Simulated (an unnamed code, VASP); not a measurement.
# BaZn2As2: VASP beside the unnamed code

One calculation is typed for both programs; each brings its own data sets and cutoff. How far apart do they land?

Program: the unnamed code. Level of theory: plane waves, with VASP 6.6.1 beside it; band structure at LDA. Results are calculated unless marked as measured.

**1. Set-up**

It takes space group I4/mmm (No. 139, tetragonal). The conventional cell has a = 4.108 Å, b = 4.108 Å, c = 13.622 Å, α = 90.00°, β = 90.00°, γ = 90.00°. Ba has 8 As at 3.46 Å nearest. Nearest to Zn lie 4 As at 2.55 Å. Nearest to As lie 4 Zn at 2.55 Å and 4 Ba at 3.46 Å. Farther neighbours are not listed.

As a file:

```
Ba Zn As
1.0
    -2.05379    2.05379    6.81097
     2.05379   -2.05379    6.81097
     2.05379    2.05379   -6.81097
Ba Zn As
1 2 2
Direct
  0.00000 0.00000 0.00000
  0.75000 0.25000 0.50000
  0.25000 0.75000 0.50000
  0.63861 0.63861 0.00000
  0.36139 0.36139 0.00000
```

**2. VASP: band structure, LDA**

Levels along a path test the potential and the projectors away from the mesh points.

Lines of VASP's logs that name or quote its potential files are left out.

Contents of INCAR:

```
SYSTEM = BaZn2As2
PREC = Accurate
ENCUT = 350
EDIFF = 1E-08
NELM = 100
ISMEAR = 0
SIGMA = 0.01
LREAL = .FALSE.
ALGO = Normal
GGA = CA
NBANDS = 28
LORBIT = 11
LWAVE = .TRUE.
LCHARG = .FALSE.
KPAR = 8
```

Contents of POSCAR:

```
BaZn2As2
1.0
   -2.0537858606      2.0537858606      6.8109733398
    2.0537858606     -2.0537858606      6.8109733398
    2.0537858606      2.0537858606     -6.8109733398
Ba Zn As
1 2 2
Direct
    0.0000000000      0.0000000000      0.0000000000
    0.7500000000      0.2500000000      0.5000000000
    0.2500000000      0.7500000000      0.5000000000
    0.6386108800      0.6386108800      0.0000000000
    0.3613891200      0.3613891200      0.0000000000
```

Contents of KPOINTS:

```
Automatic mesh
0
Gamma
4 4 4
0 0 0
```

Contents of KPOINTS_OPT:

```
Line mode
12
Line-mode
Reciprocal
  0.00000000   0.00000000   0.00000000 GAMMA
  0.00000000   0.00000000   0.50000000 X

  0.00000000   0.00000000   0.50000000 X
 -0.04546341   0.04546341   0.50000000 Y

 -0.04546341   0.04546341   0.50000000 Y
 -0.27273170   0.27273170   0.27273170 S

 -0.27273170   0.27273170   0.27273170 S
  0.00000000   0.00000000   0.00000000 GAMMA

  0.00000000   0.00000000   0.00000000 GAMMA
  0.50000000   0.50000000  -0.50000000 Z

  0.50000000   0.50000000  -0.50000000 Z
  0.27273170   0.72726830  -0.27273170 S1

  0.27273170   0.72726830  -0.27273170 S1
  0.00000000   0.50000000   0.00000000 N

  0.00000000   0.50000000   0.00000000 N
  0.25000000   0.25000000   0.25000000 P

  0.25000000   0.25000000   0.25000000 P
  0.50000000   0.50000000  -0.04546341 Y1

  0.50000000   0.50000000  -0.04546341 Y1
  0.50000000   0.50000000  -0.50000000 Z

  0.00000000   0.00000000   0.50000000 X
  0.25000000   0.25000000   0.25000000 P
```

Potentials, in the order of the species: Ba_sv_GW, Zn_GW and As_GW (LDA family, release 64).

Command:

```
> mpirun -np 8 vasp_std
```

Numbers of over 12 decimals in the logs are rounded to 6 here.

Log:

```text
[banner, memory and clock lines left out]
running    8 mpi-ranks, on    1 nodes
 distrk:  each k-point on    1 cores,    8 groups
 distr:  one band on    1 cores,    1 groups

 POSCAR found type information on POSCAR BaZnAs
 POSCAR found :  3 types and       5 ions
|                                                                             |
|           W    W    AA    RRRRR   N    N  II  N    N   GGGG   !!!           |
|           W    W   A  A   R    R  NN   N  II  NN   N  G    G  !!!           |
|           W    W  A    A  R    R  N N  N  II  N N  N  G       !!!           |
|           W WW W  AAAAAA  RRRRR   N  N N  II  N  N N  G  GGG   !            |
|           WW  WW  A    A  R   R   N   NN  II  N   NN  G    G                |
|           W    W  A    A  R    R  N    N  II  N    N   GGGG   !!!           |
|                                                                             |
|     For optimal performance we recommend to set                             |
|       NCORE = 2 up to number-of-cores-per-socket                            |
|     NCORE specifies how many cores store one orbital (NPAR=cpu/NCORE).      |
|     This setting can greatly improve the performance of VASP for DFT.       |
|     The default, NCORE=1 might be grossly inefficient on modern             |
|     multi-core architectures or massively parallel machines. Do your        |
|     Unfortunately you need to use the default for GW and RPA                |
|     calculations (for HF NCORE is supported but not extensively tested      |
|     yet).                                                                   |
|                                                                             |

 LDA part: xc-table for (Slater(with rela. corr.)+CA(PZ))
 , standard interpolation
 POSCAR, INCAR and KPOINTS ok, starting setup
 FFT: planning ... GRIDC
 FFT: planning ... GRID_SOFT
 FFT: planning ... GRID
 WAVECAR not read
 entering main loop
       N       E                     dE             d eps       ncg     rms          rms(c)
DAV:   1     0.401025073059E+03    0.40103E+03   -0.13678E+04   728   0.171E+03
DAV:   2     0.493463950544E+02   -0.35168E+03   -0.34213E+03   812   0.418E+02
DAV:   3    -0.201351890921E+02   -0.69482E+02   -0.68149E+02  1184   0.225E+02
DAV:   4    -0.245165855620E+02   -0.43814E+01   -0.43534E+01  1168   0.517E+01
DAV:   5    -0.246647783355E+02   -0.14819E+00   -0.14800E+00  1192   0.988E+00    0.203E+01
DAV:   6    -0.230317638197E+02    0.16330E+01   -0.49869E+00  1144   0.713E+01    0.131E+01
DAV:   7    -0.229431468071E+02    0.88617E-01   -0.37860E+00  1232   0.298E+01    0.107E+01
DAV:   8    -0.229316121887E+02    0.11535E-01   -0.28838E-01  1168   0.855E+00    0.890E+00
DAV:   9    -0.229100036766E+02    0.21609E-01   -0.21127E-02  1248   0.179E+00    0.358E+00
DAV:  10    -0.228532823750E+02    0.56721E-01   -0.20609E-01  1048   0.622E+00    0.121E+00
DAV:  11    -0.228544706365E+02   -0.11883E-02   -0.14234E-02  1104   0.769E-01    0.267E-01
DAV:  12    -0.228544628971E+02    0.77394E-05   -0.64563E-04  1416   0.267E-01    0.365E-01
DAV:  13    -0.228544502888E+02    0.12608E-04   -0.59754E-05  1104   0.486E-02    0.326E-02
DAV:  14    -0.228544524850E+02   -0.21962E-05   -0.30548E-05  1200   0.104E-01    0.395E-02
DAV:  15    -0.228544485100E+02    0.39750E-05   -0.91869E-06  1232   0.390E-02    0.197E-02
DAV:  16    -0.228544485700E+02   -0.59994E-07   -0.16887E-06  1176   0.217E-02    0.200E-02
DAV:  17    -0.228544485533E+02    0.16719E-07   -0.19395E-07  1152   0.961E-03    0.161E-02
DAV:  18    -0.228544485320E+02    0.21270E-07   -0.94563E-08   800   0.155E-03    0.123E-02
DAV:  19    -0.228544485274E+02    0.45929E-08   -0.94223E-09   552   0.115E-03
   1 F= -.22854449E+02 E0= -.22854303E+02  d E =-.291382E-03
 Start KPOINTS_OPT (optional k-point list driver)
k-point batch [1-13\132]
       N       E                     dE             ncg
DAV:   1     0.373870105314E+04   -0.58783E+04      728
DAV:   2    -0.721859805897E+03   -0.44606E+04      780
DAV:   3    -0.160338078750E+04   -0.88152E+03     1160
DAV:   4    -0.166102149182E+04   -0.57641E+02     1144
DAV:   5    -0.166321595584E+04   -0.21945E+01     1232
DAV:   6    -0.166330308278E+04   -0.87127E-01     1232
DAV:   7    -0.166330732370E+04   -0.42409E-02     1168
DAV:   8    -0.166330765708E+04   -0.33338E-03     1240
DAV:   9    -0.166330767672E+04   -0.19636E-04     1184
DAV:  10    -0.166330767830E+04   -0.15840E-05     1080
DAV:  11    -0.166330767843E+04   -0.13338E-06     1000
DAV:  12    -0.166330767844E+04   -0.83396E-08      656
[...]
k-point batch [131-132\132]
       N       E                     dE             ncg
DAV:   1     0.134436171594E+05   -0.19933E+04      112
DAV:   2     0.127600029909E+05   -0.68361E+03      120
DAV:   3     0.126293935526E+05   -0.13061E+03      184
DAV:   4     0.126228032007E+05   -0.65904E+01      168
DAV:   5     0.126225536541E+05   -0.24955E+00      192
DAV:   6     0.126225442893E+05   -0.93648E-02      184
DAV:   7     0.126225439028E+05   -0.38648E-03      192
DAV:   8     0.126225438742E+05   -0.28574E-04      176
DAV:   9     0.126225438718E+05   -0.24375E-05      192
DAV:  10     0.126225438716E+05   -0.22299E-06      160
DAV:  11     0.126225438716E+05   -0.20395E-07      168
DAV:  12     0.126225438716E+05   -0.20882E-08       88
 writing wavefunctions
```

Parts of OUTCAR (step 2):

```text
ion  position               nearest neighbor table
   1  0.000  0.000  0.000-
   2  0.750  0.250  0.500-   5 2.55   4 2.55   5 2.55   4 2.55   3 2.90   3 2.90   3 2.90   3 2.90

  LATTYP: Found a body centered tetragonal cell.
 ALAT       =     4.1075717212
 C/A-ratio  =     3.3163016021

 Subroutine GETGRP returns: Found 16 space group operations
 (whereof 16 operations were pure point group operations)

The static configuration has the point symmetry D_4h.

 Found     13 irreducible k-points:

   k-points           NKPTS =     13   k-points in BZ     NKDIM =     13   number of bands    NBANDS=     28

   dimension x,y,z NGX =    48 NGY =   48 NGZ =   48
   dimension x,y,z NGXF=    96 NGYF=   96 NGZF=   96

   ENCUT  =  350.0 eV  25.72 Ry    5.07 a.u.  11.29 11.29 11.29*2*pi/ulx,y,z

   NELECT =      44.0000    total number of electrons

 k-points in reciprocal lattice and weights: Automatic mesh
   0.00000000  0.00000000  0.00000000       0.016
   0.25000000  0.00000000 -0.00000000       0.125
   0.50000000  0.00000000 -0.00000000       0.062
   0.25000000  0.25000000 -0.00000000       0.125
   0.50000000  0.25000000 -0.00000000       0.250
  -0.25000000  0.25000000  0.00000000       0.062
   0.50000000  0.50000000 -0.00000000       0.031
   0.25000000  0.25000000  0.25000000       0.031
  -0.25000000  0.25000000  0.25000000       0.062
   0.50000000  0.50000000  0.25000000       0.062
  -0.25000000  0.50000000  0.25000000       0.125
  -0.25000000 -0.25000000  0.25000000       0.031
   0.50000000  0.50000000  0.50000000       0.016

 average (electrostatic) potential at core
       1 -72.7196       2 -64.5730       3 -64.5730       4 -52.0702       5 -52.0702

 E-fermi :   5.2466

 k-point     1 :       0.0000    0.0000    0.0000
  band No.  band energies     occupation
    ...
     17       0.2623      2.00000
     18       2.8949      2.00000
     19       2.8949      2.00000
     20       5.2422      1.46320
     21       5.2422      1.46320
     22       5.4683      0.00000
     23       5.6094      0.00000
     24       5.9308      0.00000
     25       6.4995      0.00000
     26       7.4463      0.00000
    ...

 k-point     2 :       0.2500    0.0000   -0.0000
  band No.  band energies     occupation
    ...
     18       1.1340      2.00000
     19       3.1864      2.00000
     20       3.4394      2.00000
     21       4.7639      2.00000
     22       4.8645      2.00000
     23       6.5596      0.00000
     24       6.9035      0.00000
     25       7.6422      0.00000
     26       8.6041      0.00000
     27       9.2376      0.00000
    ...

 k-point     3 :       0.5000    0.0000   -0.0000
  band No.  band energies     occupation
    ...
     18       0.2556      2.00000
     19       3.5888      2.00000
     20       3.6852      2.00000
     21       4.1190      2.00000
     22       4.6110      2.00000
     23       6.2017      0.00000
     24       7.0437      0.00000
     25       7.6185      0.00000
     26       8.1095      0.00000
     27       9.0885      0.00000
    ...

  Total       -2.3656466     -2.3656466     -3.1102417      0.0000000      0.0000000     -0.0000000
  in kB      -32.9823015    -32.9823015    -43.3635905      0.0000000      0.0000000     -0.0000000
  external PRESSURE =     -36.4427311 kB  Pullay stress =       0.0000000 kB

  energy-cutoff  :      350.00
  volume of cell :      114.92
      direct lattice vectors                 reciprocal lattice vectors
    -2.053785861  2.053785861  6.810973340     0.000000000  0.243452840  0.073410947
     2.053785861 -2.053785861  6.810973340     0.243452840  0.000000000  0.073410947
     2.053785861  2.053785861 -6.810973340     0.243452840  0.243452840  0.000000000

 POSITION                                       TOTAL-FORCE (eV/Angst)
 -----------------------------------------------------------------------------------
      0.00000      0.00000      0.00000         0.000000      0.000000      0.000000
     -0.00000      2.05379      3.40549         0.000000      0.000000      0.000000
      2.05379     -0.00000      3.40549         0.000000      0.000000      0.000000
      0.00000      0.00000      8.69912        -0.000000     -0.000000     -0.081123
      0.00000      0.00000      4.92282         0.000000      0.000000      0.081123
 -----------------------------------------------------------------------------------
    total drift:                                0.000000      0.000000      0.000000

  FREE ENERGIE OF THE ION-ELECTRON SYSTEM (eV)
  ---------------------------------------------------
  free  energy   TOTEN  =       -22.8544485274 eV

  energy  without entropy=      -22.8541571454  energy(sigma->0) =      -22.85430284

 total charge
# of ion       s       p       d       f       tot
--------------------------------------------------
    1        2.549   5.635   0.296   0.035   8.514
    2        0.532   0.455   9.741   0.000  10.727
    3        0.532   0.455   9.741   0.000  10.727
    4        1.210   1.555   0.022   0.000   2.788
    5        1.210   1.555   0.022   0.000   2.788
--------------------------------------------------
tot          6.033   9.654  19.822   0.035  35.544

[... 3 further parts left out ...]
```

The run ends at a pressure of -3.64 GPa, with forces up to 0.081 eV/Å.

(Continued in part 2 of 2.)

[Lines on the potential files, build, host, timing and source positions are cut from VASP's logs without a mark.]

[Logs are printed without paths, hosts, clocks, repeated set-up lines and the standing remarks that a program may print on its own settings, such as how far it seeks lower states.]

[Hosts, paths, dates, database ids (printed as entryN), source tags and the programs' standing remarks are cut or masked in the printed files.]
